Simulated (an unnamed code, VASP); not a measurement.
## Cross-check of CdF2 between VASP and the unnamed code

One calculation is typed for both programs; each brings its own data sets. How far apart do they land? The cell is taken from a series of runs on this material, whose earlier steps may have relaxed, scaled, displaced or heated it; both programs get it as it stands.

Calculated with the unnamed code; plane waves, with VASP 6.6.1 beside it; PBE.

## 1. The structure

It takes space group Fm-3m (No. 225, cubic). Conventional cell: a = 5.478 Å, b = 5.478 Å, c = 5.478 Å, α = 90.00°, β = 90.00°, γ = 90.00°. Nearest to Cd lie 8 F at 2.37 Å. Nearest to F lie 4 Cd at 2.37 Å. Farther neighbours and most contacts between anions are not listed.

## 2. VASP: relaxation of cell and atoms, PBE

The relaxed volume is the usual yardstick between codes: in a stiff, nearly cubic crystal its relative difference is about their pressure difference at one cell divided by the bulk modulus.

Lines of VASP's logs that name or quote its potential files are left out.

File INCAR:

```
SYSTEM = CdF2
  PREC = Accurate
  ENCUT = 600
  EDIFF = 1E-6
  ISMEAR = 0
  SIGMA = 0.01
  LREAL = .False.
  LASPH = .True.
  NELM = 80
  ALGO = Normal
  ISIF = 3
  LWAVE = .False.
  LCHARG = .False.
  GGA = PE
  IBRION = 2
  NSW = 80
  EDIFFG = -0.001
```

File POSCAR:

```
CdF2
1.0
    0.0000000000      2.7390217795      2.7390217795
    2.7390217795      0.0000000000      2.7390217795
    2.7390217795      2.7390217795      0.0000000000
Cd F
1 2
Direct
    0.0000000000      0.0000000000      0.0000000000
    0.2500000000      0.2500000000      0.2500000000
    0.7500000000      0.7500000000      0.7500000000
```

File KPOINTS:

```
Automatic mesh
0
Gamma
  8 8 8
  0 0 0
```

Potentials, in the order of the species: Cd and F (PBE family, release 64).

Command:

```console
$ mpirun -np 1 vasp_std > vasp.out
```

Numbers of over 12 decimals in the logs are rounded to 6 here.

The log of the run:

```text
[banner, memory and clock lines left out]
POSCAR found type information on POSCAR CdF
 POSCAR found :  2 types and       3 ions
 LDA part: xc-table for (Slater+PW92), standard interpolation
 POSCAR, INCAR and KPOINTS ok, starting setup
 FFT: planning ... GRIDC
 FFT: planning ... GRID_SOFT
 FFT: planning ... GRID
 WAVECAR not read
 entering main loop
N       E                     dE             d eps       ncg     rms          rms(c)
DAV:   1     0.223038668771E+03    0.22304E+03   -0.17018E+04  1026   0.173E+03
DAV:   2    -0.251177500965E+01   -0.22555E+03   -0.21961E+03  1122   0.405E+02
DAV:   3    -0.126292509011E+02   -0.10117E+02   -0.10096E+02  1034   0.950E+01
DAV:   4    -0.126854343939E+02   -0.56183E-01   -0.56176E-01  1141   0.716E+00
DAV:   5    -0.126856410745E+02   -0.20668E-03   -0.20668E-03  1034   0.387E-01    0.964E+00
DAV:   6    -0.108856975836E+02    0.17999E+01   -0.54493E+00  1270   0.459E+01    0.682E+00
DAV:   7    -0.109268890116E+02   -0.41191E-01   -0.90907E-01   987   0.102E+01    0.394E+00
DAV:   8    -0.109175258810E+02    0.93631E-02   -0.17926E-01  1057   0.424E+00    0.760E-01
DAV:   9    -0.109074771483E+02    0.10049E-01   -0.45064E-02  1197   0.253E+00    0.103E-01
DAV:  10    -0.109080230988E+02   -0.54595E-03   -0.33002E-03   990   0.757E-01    0.122E-01
DAV:  11    -0.109081167389E+02   -0.93640E-04   -0.21399E-04  1142   0.188E-01    0.484E-02
DAV:  12    -0.109081477359E+02   -0.30997E-04   -0.10158E-04   990   0.927E-02    0.163E-02
DAV:  13    -0.109081501844E+02   -0.24485E-05   -0.83959E-06  1103   0.264E-02    0.616E-03
DAV:  14    -0.109081497791E+02    0.40529E-06   -0.17254E-06   746   0.202E-02
   1 F= -.10908150E+02 E0= -.10908150E+02  d E =-.109081E+02
       N       E                     dE             d eps       ncg     rms          rms(c)
DAV:   1    -0.109220334152E+02   -0.13883E-01   -0.28641E-01   999   0.645E+00    0.911E-01
DAV:   2    -0.109095776970E+02    0.12456E-01   -0.47916E-02   996   0.210E+00    0.196E-01
DAV:   3    -0.109086935884E+02    0.88411E-03   -0.21979E-03  1004   0.872E-01    0.205E-01
DAV:   4    -0.109085616317E+02    0.13196E-03   -0.31219E-04   997   0.219E-01    0.143E-01
DAV:   5    -0.109085219335E+02    0.39698E-04   -0.65831E-05  1034   0.983E-02    0.162E-02
DAV:   6    -0.109085186050E+02    0.33284E-05   -0.13464E-05  1217   0.672E-02    0.317E-03
DAV:   7    -0.109085185170E+02    0.88003E-07   -0.13106E-06   765   0.127E-02
   2 F= -.10908519E+02 E0= -.10908519E+02  d E =-.368738E-03
       N       E                     dE             d eps       ncg     rms          rms(c)
DAV:   1    -0.109090545236E+02   -0.53592E-03   -0.10940E-02  1000   0.125E+00    0.177E-01
DAV:   2    -0.109085750648E+02    0.47946E-03   -0.18482E-03   996   0.412E-01    0.380E-02
DAV:   3    -0.109085406099E+02    0.34455E-04   -0.84087E-05  1004   0.173E-01    0.393E-02
DAV:   4    -0.109085366285E+02    0.39814E-05   -0.12205E-05   973   0.433E-02    0.275E-02
DAV:   5    -0.109085371294E+02   -0.50095E-06   -0.26040E-06   935   0.200E-02
   3 F= -.10908537E+02 E0= -.10908537E+02  d E =-.387350E-03
[... lines that VASP prints between these steps are left out, but for these:]
 reached required accuracy - stopping structural energy minimisation
```

OUTCAR, selected parts (step 2):

```text
 ion  position               nearest neighbor table
   1  0.000  0.000  0.000-   3 2.37   3 2.37   3 2.37   2 2.37   3 2.37   2 2.37   2 2.37   2 2.37

   2  0.250  0.250  0.250-   1 2.37   1 2.37   1 2.37   1 2.37
   3  0.750  0.750  0.750-   1 2.37   1 2.37   1 2.37   1 2.37

----------------------------------------------------------------------------------------

  volume of cell :      41.0976

  direct lattice vectors                    reciprocal lattice vectors
     0.000000000  2.739021779  2.739021779    -0.182546924  0.182546924  0.182546924
     2.739021779  0.000000000  2.739021779     0.182546924 -0.182546924  0.182546924
     2.739021779  2.739021779  0.000000000     0.182546924  0.182546924 -0.182546924

 Following reciprocal coordinates:
            Coordinates               Weight
  0.000000  0.000000  0.000000      1.000000
  0.125000  0.000000  0.000000      8.000000
  0.250000  0.000000  0.000000      8.000000
  0.375000  0.000000  0.000000      8.000000
  0.500000  0.000000  0.000000      4.000000
  0.125000  0.125000  0.000000      6.000000
  0.250000  0.125000  0.000000     24.000000
  0.375000  0.125000  0.000000     24.000000
  0.500000  0.125000  0.000000     24.000000
 -0.375000  0.125000  0.000000     24.000000
 -0.250000  0.125000  0.000000     24.000000
 -0.125000  0.125000  0.000000     12.000000
  0.250000  0.250000  0.000000      6.000000
  0.375000  0.250000  0.000000     24.000000
  0.500000  0.250000  0.000000     24.000000
 -0.375000  0.250000  0.000000     24.000000
 -0.250000  0.250000  0.000000     12.000000
  0.375000  0.375000  0.000000      6.000000
  0.500000  0.375000  0.000000     24.000000
 -0.375000  0.375000  0.000000     12.000000
  0.500000  0.500000  0.000000      3.000000
  0.375000  0.250000  0.125000     24.000000
  0.500000  0.250000  0.125000     48.000000
 -0.375000  0.250000  0.125000     24.000000
 [... further k-points ...]
[...]
6      -6.4704      2.00000
      7      -6.1538      2.00000
      8      -4.0061      2.00000
      9      -3.4279      2.00000
     10      -3.4279      2.00000
     11      -2.2062      2.00000
     12      -2.0100      2.00000
     13      -2.0100      2.00000
     14       3.2960      0.00000
     15       8.7042      0.00000
     16      11.4661      0.00000
     17      11.4661      0.00000

 k-point    14 :       0.3750    0.2500    0.0000
  band No.  band energies     occupation
      1     -21.9328      2.00000
      2     -21.5134      2.00000
      3      -6.7671      2.00000
      4      -6.7476      2.00000
      5      -6.5362      2.00000
      6      -6.3003      2.00000
      7      -6.1344      2.00000
      8      -4.4219      2.00000
      9      -3.7303      2.00000
     10      -3.7148      2.00000
     11      -2.2042      2.00000
     12      -2.0976      2.00000
     13      -1.9510      2.00000
     14       4.2760      0.00000
     15       8.2525      0.00000
     16      11.4055      0.00000
     17      11.7952      0.00000

 k-point    15 :       0.5000    0.2500    0.0000
  band No.  band energies     occupation
      1     -21.8119      2.00000
      2     -21.6208      2.00000
      3      -6.7663      2.00000
      4      -6.6685      2.00000
      5      -6.3751      2.00000
      6      -6.1517      2.00000
      7      -6.0968      2.00000
      8      -4.7442      2.00000
      9      -3.8355      2.00000
     10      -3.8178      2.00000
     11      -2.5649      2.00000
     12      -2.0887      2.00000
     13      -1.9582      2.00000
     14       5.2632      0.00000
     15       8.0278      0.00000
     16      10.6482      0.00000
     17      12.1426      0.00000

 k-point    16 :      -0.3750    0.2500    0.0000
  band No.  band energies     occupation
      1     -21.7464      2.00000
      2     -21.6865      2.00000
      3      -6.7794      2.00000
      4      -6.6596      2.00000
      5      -6.2601      2.00000
      6      -6.2022      2.00000
      7      -6.0909      2.00000
      8      -4.8380      2.00000
      9      -3.6550      2.00000
     10      -3.6187      2.00000
     11      -3.0210      2.00000
     12      -2.0355      2.00000
     13      -2.0233      2.00000
     14       5.4257      0.00000
     15       8.2058      0.00000
     16      10.1346      0.00000
     17      12.3587      0.00000

 [... further k-points ...]

------------------------ aborting loop because EDIFF is reached ----------------------------------------

  FORCE on cell =-STRESS in cart. coord.  units (eV):
  Direction    XX          YY          ZZ          XY          YZ          ZX
  --------------------------------------------------------------------------------------
  augment    66.35579    66.35579    66.35579    -0.00005    -0.00005    -0.00005
  -------------------------------------------------------------------------------------
  Total        0.0006043      0.0006043      0.0006043      0.0000000      0.0000000     -0.0000000
  in kB        0.0234267      0.0234267      0.0234267      0.0000000      0.0000000     -0.0000000
  external PRESSURE =       0.0234267 kB  Pullay stress =       0.0000000 kB

 VOLUME and BASIS-vectors are now :
 -----------------------------------------------------------------------------
  energy-cutoff  :      600.00
  volume of cell :       41.33
      direct lattice vectors                 reciprocal lattice vectors
     0.000000000  2.744094351  2.744094351    -0.182209478  0.182209478  0.182209478
     2.744094351  0.000000000  2.744094351     0.182209478 -0.182209478  0.182209478
     2.744094351  2.744094351  0.000000000     0.182209478  0.182209478 -0.182209478

 POSITION                                       TOTAL-FORCE (eV/Angst)
 -----------------------------------------------------------------------------------
      0.00000      0.00000      0.00000        -0.000000     -0.000000     -0.000000
      1.37205      1.37205      1.37205         0.000000      0.000000      0.000000
      4.11614      4.11614      4.11614        -0.000000      0.000000     -0.000000
 -----------------------------------------------------------------------------------
    total drift:                                0.000000     -0.000000      0.000000

  FREE ENERGIE OF THE ION-ELECTRON SYSTEM (eV)
  ---------------------------------------------------
  free  energy   TOTEN  =       -10.9085371294 eV

  energy  without entropy=      -10.9085371294  energy(sigma->0) =      -10.90853713

 reached required accuracy - stopping structural energy minimisation

[... 8 further parts left out ...]
```

CONTCAR:

```
CdF2
   1.00000000000000
     0.0000000000000000    2.7440943511989984    2.7440943511989984
     2.7440943511989984    0.0000000000000000    2.7440943511989984
     2.7440943511989984    2.7440943511989984    0.0000000000000000
  Cd              F
     1     2
Direct
     0.0000000000000000    0.0000000000000000    0.0000000000000000
     0.2500000000000000    0.2500000000000000    0.2500000000000000
     0.7500000000000000    0.7500000000000000    0.7500000000000000
```

(Continued in part 2 of 2.)

[Lines on the potential files, build, host, timing and source positions are cut from VASP's logs without a mark.]

[Logs are printed without paths, hosts, clocks, repeated set-up lines and the standing remarks that a program may print on its own settings, such as how far it seeks lower states.]

[Hosts, paths, dates, database ids (printed as entryN), source tags and the programs' standing remarks are cut or masked in the printed files.]

[VASP runs that did not converge can be left out without a line of their own.]
